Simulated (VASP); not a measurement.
# LuAl3 (Pm-3m) in VASP: notebook

Runs on LuAl3. Level: PBEsol. Tasks: single point, electric field gradients.

All numbers are computed with VASP 6.6.1; they aren't measurements. Logs are shortened: lines on timing, memory, paths and dates and some standing lists are left out, and cuts for length are marked.

## (1) The cell of the first run

Symmetry: Pm-3m, No. 221, cubic system. Conventional cell: a = 4.169 Å, b = 4.169 Å, c = 4.169 Å, α = 90.00°, β = 90.00°, γ = 90.00°. Within 3.9 Å of Lu (site symmetry m-3m) lie 12 Al at 2.95 Å. Within 3.9 Å of Al (site symmetry 4/mmm) lie 4 Lu at 2.95 Å and 8 Al at 2.95 Å.

## (2) Single point, PBEsol

POSCAR reads:

```
LuAl3
1.0
    4.1685422600      0.0000000000      0.0000000000
    0.0000000000      4.1685422600      0.0000000000
    0.0000000000      0.0000000000      4.1685422600
Lu Al
1 3
Direct
    0.0000000000      0.0000000000      0.0000000000
    0.0000000000      0.5000000000      0.5000000000
    0.5000000000      0.5000000000      0.0000000000
    0.5000000000      0.0000000000      0.5000000000
```

INCAR.step1 reads:

```
SYSTEM = LuAl3
PREC = Accurate
ENCUT = 520
EDIFF = 1E-6
ISMEAR = -1
SIGMA = 0.05
LREAL = .FALSE.
LASPH = .TRUE.
NELM = 100
ALGO = Normal
ISIF = 2
LWAVE = .FALSE.
LCHARG = .TRUE.
GGA = PS
NBANDS = 25
```

KPOINTS.step1 reads:

```
Automatic mesh
0
G
  10 10 10
  0 0 0
```

INCAR.step2 reads:

```
SYSTEM = LuAl3
PREC = Accurate
ENCUT = 520
EDIFF = 1E-6
ISMEAR = -5
SIGMA = 0.05
LREAL = .FALSE.
LASPH = .TRUE.
NELM = 100
ALGO = Normal
ISIF = 2
LWAVE = .FALSE.
LCHARG = .FALSE.
GGA = PS
LORBIT = 11
NBANDS = 25
NEDOS = 2001
ICHARG = 11
```

KPOINTS.step2 reads:

```
Automatic mesh
0
G
  15 15 15
  0 0 0
```

Potentials or basis: VASP PAW PBE potentials, release 64 (Lu, Al).

Run with:

```sh
$ cat potpaw_PBE.64/Lu/POTCAR potpaw_PBE.64/Al/POTCAR > POTCAR
$ cp INCAR.step1 INCAR
$ cp KPOINTS.step1 KPOINTS
$ mpirun -np 1 vasp_std > vasp.out
$ cp INCAR.step2 INCAR
$ cp KPOINTS.step2 KPOINTS
$ mpirun -np 1 vasp_std > vasp.out
```

OUTCAR:

```text
SYSTEM = LuAl3
   PREC = Accurate
   ENCUT = 520
   EDIFF = 1E-6
   ISMEAR = -5
   LREAL = .FALSE.
   LASPH = .TRUE.
   NELM = 100
   ISIF = 2
   GGA = PS
   LORBIT = 11
   ICHARG = 11

 ion  position               nearest neighbor table
   1  0.000  0.000  0.000-   2 2.95   3 2.95   4 2.95   2 2.95   4 2.95   2 2.95   3 2.95   2 2.95
                             3 2.95   4 2.95   4 2.95   3 2.95
   2  0.000  0.500  0.500-   1 2.95   3 2.95   4 2.95   1 2.95   3 2.95   1 2.95   4 2.95   1 2.95
                             3 2.95   4 2.95   3 2.95   4 2.95
   3  0.500  0.500  0.000-   1 2.95   2 2.95   4 2.95   2 2.95   4 2.95   1 2.95   4 2.95   4 2.95
                             1 2.95   2 2.95   2 2.95   1 2.95
   4  0.500  0.000  0.500-   1 2.95   2 2.95   3 2.95   1 2.95   3 2.95   2 2.95   3 2.95   3 2.95
                             1 2.95   2 2.95   1 2.95   2 2.95

  LATTYP: Found a simple cubic cell.
 ALAT       =     4.1685422600

  Lattice vectors:

 A1 = (   4.1685422600,   0.0000000000,   0.0000000000)
 A2 = (   0.0000000000,   4.1685422600,   0.0000000000)
 A3 = (   0.0000000000,   0.0000000000,   4.1685422600)

Analysis of symmetry for initial positions (statically):
=====================================================================
 Subroutine PRICEL returns:
 Original cell was already a primitive cell.

 Routine SETGRP: Setting up the symmetry group for a
 simple cubic supercell.

 Subroutine GETGRP returns: Found 48 space group operations
 (whereof 48 operations were pure point group operations)
 out of a pool of 48 trial point group operations.

The static configuration has the point symmetry O_h .

Analysis of symmetry for dynamics (positions and initial velocities):
=====================================================================
 Subroutine PRICEL returns:
 Original cell was already a primitive cell.

 Routine SETGRP: Setting up the symmetry group for a
 simple cubic supercell.

 Subroutine GETGRP returns: Found 48 space group operations
 (whereof 48 operations were pure point group operations)
 out of a pool of 48 trial point group operations.

The dynamic configuration has the point symmetry O_h .

 Subroutine INISYM returns: Found 48 space group operations
 (whereof 48 operations are pure point group operations),
 and found     1 'primitive' translations

----------------------------------------------------------------------------------------

                                     Primitive cell

  volume of cell :      72.4357

  direct lattice vectors                    reciprocal lattice vectors
     4.168542260  0.000000000  0.000000000     0.239892014  0.000000000  0.000000000
     0.000000000  4.168542260  0.000000000     0.000000000  0.239892014  0.000000000
     0.000000000  0.000000000  4.168542260     0.000000000  0.000000000  0.239892014

  length of vectors
     4.168542260  4.168542260  4.168542260     0.239892014  0.239892014  0.239892014

  position of ions in fractional coordinates (direct lattice)
     0.000000000  0.000000000  0.000000000
     0.000000000  0.500000000  0.500000000
     0.500000000  0.500000000  0.000000000
     0.500000000  0.000000000  0.500000000

  ion indices of the primitive-cell ions
   primitive index   ion index
                 1           1
                 2           2
                 3           3
                 4           4

----------------------------------------------------------------------------------------

 KPOINTS: Automatic mesh

Automatic generation of k-mesh.
 Grid dimensions read from file:
 generate k-points for:   15   15   15

 Generating k-lattice:

  Cartesian coordinates                     Fractional coordinates (reciprocal lattice)
     0.015992801  0.000000000  0.000000000     0.066666667  0.000000000  0.000000000
     0.000000000  0.015992801  0.000000000     0.000000000  0.066666667  0.000000000
     0.000000000  0.000000000  0.015992801     0.000000000  0.000000000  0.066666667

  Length of vectors
     0.015992801  0.015992801  0.015992801

  Shift w.r.t. Gamma in fractional coordinates (k-lattice)
     0.000000000  0.000000000  0.000000000

 TETIRR: Found   1667 inequivalent tetrahedra from    20250

 Subroutine IBZKPT returns following result:
 ===========================================

 Found    120 irreducible k-points:

 Following reciprocal coordinates:
            Coordinates               Weight
  0.000000  0.000000  0.000000      1.000000
  0.066667  0.000000  0.000000      6.000000
  0.133333  0.000000  0.000000      6.000000
  0.200000  0.000000  0.000000      6.000000
  0.266667  0.000000  0.000000      6.000000
  0.333333  0.000000  0.000000      6.000000
[... 16 lines left out ...]
  0.266667  0.200000  0.000000     24.000000
  0.333333  0.200000  0.000000     24.000000
 [... further k-points ...]
   k-points           NKPTS =    120   k-points in BZ     NKDIM =    120   number of bands    NBANDS=     25
   number of dos      NEDOS =   2001   number of ions     NIONS =      4
   total plane-waves  NPLWV =  32768
   dimension x,y,z NGX =    32 NGY =   32 NGZ =   32
   dimension x,y,z NGXF=    64 NGYF=   64 NGZF=   64
   ions per type =               1   3
   NGX,Y,Z   is equivalent  to a cutoff of  12.76, 12.76, 12.76 a.u.
   NGXF,Y,Z  is equivalent  to a cutoff of  25.52, 25.52, 25.52 a.u.
 SYSTEM =  LuAl3
   PREC   = accura    normal or accurate (medium, high low for compatibility)
   ISTART =      0    job   : 0-new  1-cont  2-samecut
   ICHARG =     11    charge: 1-file 2-atom 10-const
   ISPIN  =      1    spin polarized calculation?
   LNONCOLLINEAR =      F non collinear calculations
   LSORBIT =      F    spin-orbit coupling
   LASPH  =      T    aspherical Exc in radial PAW
   ENCUT  =  520.0 eV  38.22 Ry    6.18 a.u.   7.75  7.75  7.75*2*pi/ulx,y,z
   NELM   =    100;   NELMIN=  2; NELMDL=  0     # of ELM steps
   EDIFF  = 0.1E-05   stopping-criterion for ELM
   LREAL  =      F    real-space projection
   EDIFFG = 0.1E-04   stopping-criterion for IOM
   NSW    =      0    number of steps for IOM
   IBRION =     -1    ionic relax: 0-MD 1-quasi-New 2-CG
   NFREE  =      0    steps in history (QN), initial steepest desc. (CG)
   ISIF   =      2    stress and relaxation
   ISYM   =      2    0-nonsym 1-usesym 2-fastsym
   POTIM  = 0.5000    time-step for ionic-motion
   TEBEG  =    0.0;   TEEND  =   0.0 temperature during run
   PSTRESS=    0.0 pullay stress
   NELECT =      34.0000    total number of electrons
   NUPDOWN=      -1.0000    fix difference up-down
   EMIN   =  10.00;   EMAX   =-10.00  energy-range for DOS
   EFERMI =   0.00;   METHOD = LEGACY
   ISMEAR =    -5;   SIGMA  =   0.05  broadening in eV -4-tet -1-fermi 0-gaus
   EFERMI_NEDOS =   21; number of points for ismear=-14 and -15
   IALGO  =     38    algorithm
   IMIX   =      4    mixing-type and parameters
     AMIX     =   0.40;   BMIX     =  1.00
     AMIX_MAG =   1.60;   BMIX_MAG =  1.00
  volume/ion in A,a.u.               =      18.11       122.21
  Fermi-wavevector in a.u.,A,eV,Ry     =   1.272283  2.404266 22.023792  1.618703
  Thomas-Fermi vector in A             =   2.405170
   LORBIT       =     11    0 simple, 1 ext, 2 COOP (PROOUT), +10 PAW based schemes
   GGA     = PS    functional components
   LHFCALC =     F    Hartree Fock is set to
   AEXX    =    0.0000 exact exchange contribution
   IVDW    =     0    specifies the selected vdW correction
   LEPSILON=     F    determine dielectric tensor
   LRPA    =     F    only Hartree local field effects (RPA)
 non-spin polarized calculation
 Fermi weights with tetrahedron method with Bloechl corrections
  energy-cutoff  :      520.00
  volume of cell :       72.44
 maximum number of plane-waves:      1973
 NGX is ok and might be reduce to    32

 number of electron      33.9999989 magnetization

 Free energy of the ion-electron system (eV)
  ---------------------------------------------------
  ext. energy  EPLUGINS =         0.00000000
  ---------------------------------------------------
  free energy    TOTEN  =       -18.94630797 eV

  energy without entropy =      -18.94630797  energy(sigma->0) =      -18.94630797

 E-fermi :   6.2909     XC(G=0): -10.8076

 val. band max:        6.2932595320   @ k =   0.3333   0.2667   0.0000
 cond. band min:       6.2695111670   @ k =   0.4667   0.4000   0.1333
 fundamental gap:     -0.0237483650
 Fermi energy:         6.2908606826

 k-point     1 :       0.0000    0.0000    0.0000
  band No.  band energies     occupation
      1     -49.3547      2.00000
      2     -20.0872      2.00000
      3     -20.0872      2.00000
      4     -20.0872      2.00000
      5      -3.6167      2.00000
      6       1.6558      2.00000
[... 17 lines left out ...]
     24      11.1640      0.00000
     25      12.2311      0.00000

 k-point     2 :       0.0667    0.0000    0.0000
  band No.  band energies     occupation
      1     -49.3546      2.00000
      2     -20.0897      2.00000
      3     -20.0871      2.00000
      4     -20.0871      2.00000
      5      -3.5731      2.00000
      6       1.6544      2.00000
[... 17 lines left out ...]
     24      11.3251      0.00000
     25      12.3122      0.00000

 k-point     3 :       0.1333    0.0000    0.0000
  band No.  band energies     occupation
      1     -49.3546      2.00000
      2     -20.0966      2.00000
      3     -20.0865      2.00000
      4     -20.0865      2.00000
      5      -3.4429      2.00000
      6       1.6460      2.00000
[... 552 lines left out ...]
 k-point    23 :       0.2667    0.2000    0.0000
  band No.  band energies     occupation
      1     -49.3540      2.00000
      2     -20.1163      2.00000
      3     -20.1036      2.00000
      4     -20.0832      2.00000
      5      -2.5675      2.00000
      6       1.2866      2.00000
[... 17 lines left out ...]
     24      11.2117      0.00000
     25      11.8138      0.00000

 k-point    24 :       0.3333    0.2000    0.0000
  band No.  band energies     occupation
      1     -49.3539      2.00000
      2     -20.1272      2.00000
      3     -20.1025      2.00000
      4     -20.0823      2.00000
      5      -2.2105      2.00000
      6       0.6231      2.00000
[... 17 lines left out ...]
     24      11.7988      0.00000
     25      12.2064      0.00000

 [... further k-points ...]
[... 5 lines left out ...]
  --------------------------------------------------------------------------------------
  -------------------------------------------------------------------------------------
  Total       -0.4453159     -0.4453159     -0.4453159      0.0000000      0.0000000     -0.0000000
  in kB       -9.8497723     -9.8497723     -9.8497723      0.0000000      0.0000000     -0.0000000
  external PRESSURE =      -9.8497723 kB  Pullay stress =       0.0000000 kB

 VOLUME and BASIS-vectors are now :
 -----------------------------------------------------------------------------
  energy-cutoff  :      520.00
  volume of cell :       72.44
      direct lattice vectors                 reciprocal lattice vectors
     4.168542260  0.000000000  0.000000000     0.239892014  0.000000000  0.000000000
     0.000000000  4.168542260  0.000000000     0.000000000  0.239892014  0.000000000
     0.000000000  0.000000000  4.168542260     0.000000000  0.000000000  0.239892014

 POSITION                                       TOTAL-FORCE (eV/Angst)
 -----------------------------------------------------------------------------------
      0.00000      0.00000      0.00000         0.000000      0.000000      0.000000
      0.00000      2.08427      2.08427         0.000000      0.000000      0.000000
      2.08427      2.08427      0.00000         0.000000      0.000000      0.000000
      2.08427      0.00000      2.08427         0.000000      0.000000      0.000000
 -----------------------------------------------------------------------------------
    total drift:                               -0.000000      0.000000      0.000000

  FREE ENERGIE OF THE ION-ELECTRON SYSTEM (eV)
  ---------------------------------------------------
  free  energy   TOTEN  =       -18.9463079656 eV

  energy  without entropy=      -18.9463079656  energy(sigma->0) =      -18.94630797

 total charge

# of ion       s       p       d       f       tot
--------------------------------------------------
    1        2.246   6.083   1.178  13.951  23.459
    2        0.420   0.369   0.000   0.000   0.789
    3        0.420   0.369   0.000   0.000   0.789
    4        0.420   0.369   0.000   0.000   0.789
--------------------------------------------------
tot          3.505   7.190   1.178  13.951  25.825
```

It took 3.9 min on 1 thread of Intel Xeon Platinum 8259CL at 2.50GHz (Skylake/Cascade Lake), shared host; peak memory 0.34 GiB.

What came out:

```yaml
Valence_electrons_inside_the_program's_atomic_spheres: Lu 23.46; Al 0.79
```

Caveat: the PAW data sets were made with another functional, which shifts forces and pressure a little; spin-orbit coupling is left out, which moves the levels of the heavy elements.

## (3) Electric field gradients, PBEsol

INCAR reads:

```
SYSTEM = LuAl3
PREC = Accurate
ENCUT = 520
EDIFF = 1E-8
ISMEAR = -1
SIGMA = 0.05
LREAL = .False.
LASPH = .True.
NELM = 100
ALGO = Normal
ISIF = 2
LWAVE = .False.
LCHARG = .False.
GGA = PS
LEFG = .True.
NBANDS = 25
```

KPOINTS reads:

```
Automatic mesh
0
Gamma
  10 10 10
  0 0 0
```

POSCAR is that of step 2.

Potentials or basis: VASP PAW PBE potentials, release 64 (Lu, Al).

Run with:

```sh
$ cat potpaw_PBE.64/Lu/POTCAR potpaw_PBE.64/Al/POTCAR > POTCAR
$ mpirun -np 1 vasp_std > vasp.out
```

OUTCAR:

```text
SYSTEM = LuAl3
   PREC = Accurate
   ENCUT = 520
   EDIFF = 1E-8
   ISMEAR = -1
   LREAL = .False.
   LASPH = .True.
   NELM = 100
   ISIF = 2
   GGA = PS

 ion  position               nearest neighbor table
   1  0.000  0.000  0.000-   2 2.95   3 2.95   4 2.95   2 2.95   4 2.95   2 2.95   3 2.95   2 2.95
                             3 2.95   4 2.95   4 2.95   3 2.95
   2  0.000  0.500  0.500-   1 2.95   3 2.95   4 2.95   1 2.95   3 2.95   1 2.95   4 2.95   1 2.95
                             3 2.95   4 2.95   3 2.95   4 2.95
   3  0.500  0.500  0.000-   1 2.95   2 2.95   4 2.95   2 2.95   4 2.95   1 2.95   4 2.95   4 2.95
                             1 2.95   2 2.95   2 2.95   1 2.95
   4  0.500  0.000  0.500-   1 2.95   2 2.95   3 2.95   1 2.95   3 2.95   2 2.95   3 2.95   3 2.95
                             1 2.95   2 2.95   1 2.95   2 2.95

  LATTYP: Found a simple cubic cell.
 ALAT       =     4.1685422600

  Lattice vectors:

 A1 = (   4.1685422600,   0.0000000000,   0.0000000000)
 A2 = (   0.0000000000,   4.1685422600,   0.0000000000)
 A3 = (   0.0000000000,   0.0000000000,   4.1685422600)

[... 881 lines left out ...]
      0.00000      2.08427      2.08427         0.000000      0.000000      0.000000
      2.08427      2.08427      0.00000         0.000000      0.000000      0.000000
      2.08427      0.00000      2.08427         0.000000      0.000000      0.000000
 -----------------------------------------------------------------------------------
    total drift:                               -0.000000      0.000000      0.000000

  FREE ENERGIE OF THE ION-ELECTRON SYSTEM (eV)
  ---------------------------------------------------
  free  energy   TOTEN  =       -18.9504785447 eV

  energy  without entropy=      -18.9391651806  energy(sigma->0) =      -18.94482186

 Electric field gradients (V/A^2)
---------------------------------------------------------------------
 ion       V_xx      V_yy      V_zz      V_xy      V_xz      V_yz
---------------------------------------------------------------------
   1      -0.000    -0.000     0.000    -0.000    -0.000    -0.000
   2      22.750   -11.375   -11.375     0.000    -0.000     0.000
   3     -11.375   -11.375    22.750     0.000    -0.000    -0.000
   4     -11.375    22.750   -11.375    -0.000    -0.000    -0.000
---------------------------------------------------------------------

 Electric field gradients after diagonalization (V/A^2)
 (convention: |V_zz| > |V_xx| > |V_yy|)
----------------------------------------------------------------------
 ion       V_xx      V_yy      V_zz     asymmetry (V_yy - V_xx)/ V_zz
----------------------------------------------------------------------
   1      -0.000    -0.000     0.000       0.179
   2     -11.375   -11.375    22.750       0.000
   3     -11.375   -11.375    22.750       0.000
   4     -11.375   -11.375    22.750       0.000
----------------------------------------------------------------------

           NMR quadrupolar parameters

 Cq : quadrupolar parameter    Cq=e*Q*V_zz/h
 eta: asymmetry parameters     (V_yy - V_xx)/ V_zz
 Q  : nuclear electric quadrupole moment in mb (millibarn)
----------------------------------------------------------------------
 ion       Cq(MHz)       eta       Q (mb)
----------------------------------------------------------------------
   1       0.000       0.179       1.000
   2       0.055       0.000       1.000
   3       0.055       0.000       1.000
   4       0.055       0.000       1.000
----------------------------------------------------------------------
```

stdout:

```text
POSCAR found type information on POSCAR LuAl
 POSCAR found :  2 types and       4 ions
 scaLAPACK will be used
 -----------------------------------------------------------------------------
|                                                                             |
|                                                                             |
|     You enforced a specific xc type in the INCAR file but a different       |
|     I HOPE YOU KNOW WHAT YOU ARE DOING!                                     |
|                                                                             |
 -----------------------------------------------------------------------------

 LDA part: xc-table for (Slater+PW92), standard interpolation
 POSCAR, INCAR and KPOINTS ok, starting setup
 FFT: planning ... GRIDC
 FFT: planning ... GRID_SOFT
 FFT: planning ... GRID
 WAVECAR not read
 entering main loop
ion   1

ion   2

ion   3

ion   4
```

It took 1.9 min on 1 thread of Intel Xeon Platinum 8259CL at 2.50GHz (Skylake/Cascade Lake), shared host; peak memory 0.24 GiB.

Results:

```yaml
Free_energy: -18.9505 eV
Pressure: -1.2 GPa
Band_gap_on_the_k_mesh: zero (bands 17 and 18 overlap by 3.40 eV)
Largest_electric_field_gradient_by_atom: Lu -0.0; Al +22.8 V/Å²
```

Electric field gradients, principal values (V/Å²):
```csv
atom,least,middle,greatest (by size)
1 Lu,0.000,0.000,0.000
2 Al,-11.375,-11.375,22.750
3 Al,-11.375,-11.375,22.750
4 Al,-11.375,-11.375,22.750
```

Caveat: without QUAD_EFG the Cq values of the log hold for a quadrupole moment of 1 mb, not for the nuclei; the PAW data sets were made with another functional, which shifts forces and pressure a little; spin-orbit coupling is left out, which moves the levels of the heavy elements.

The gap in the log of VASP goes by the Fermi energy; the results here count the filled bands.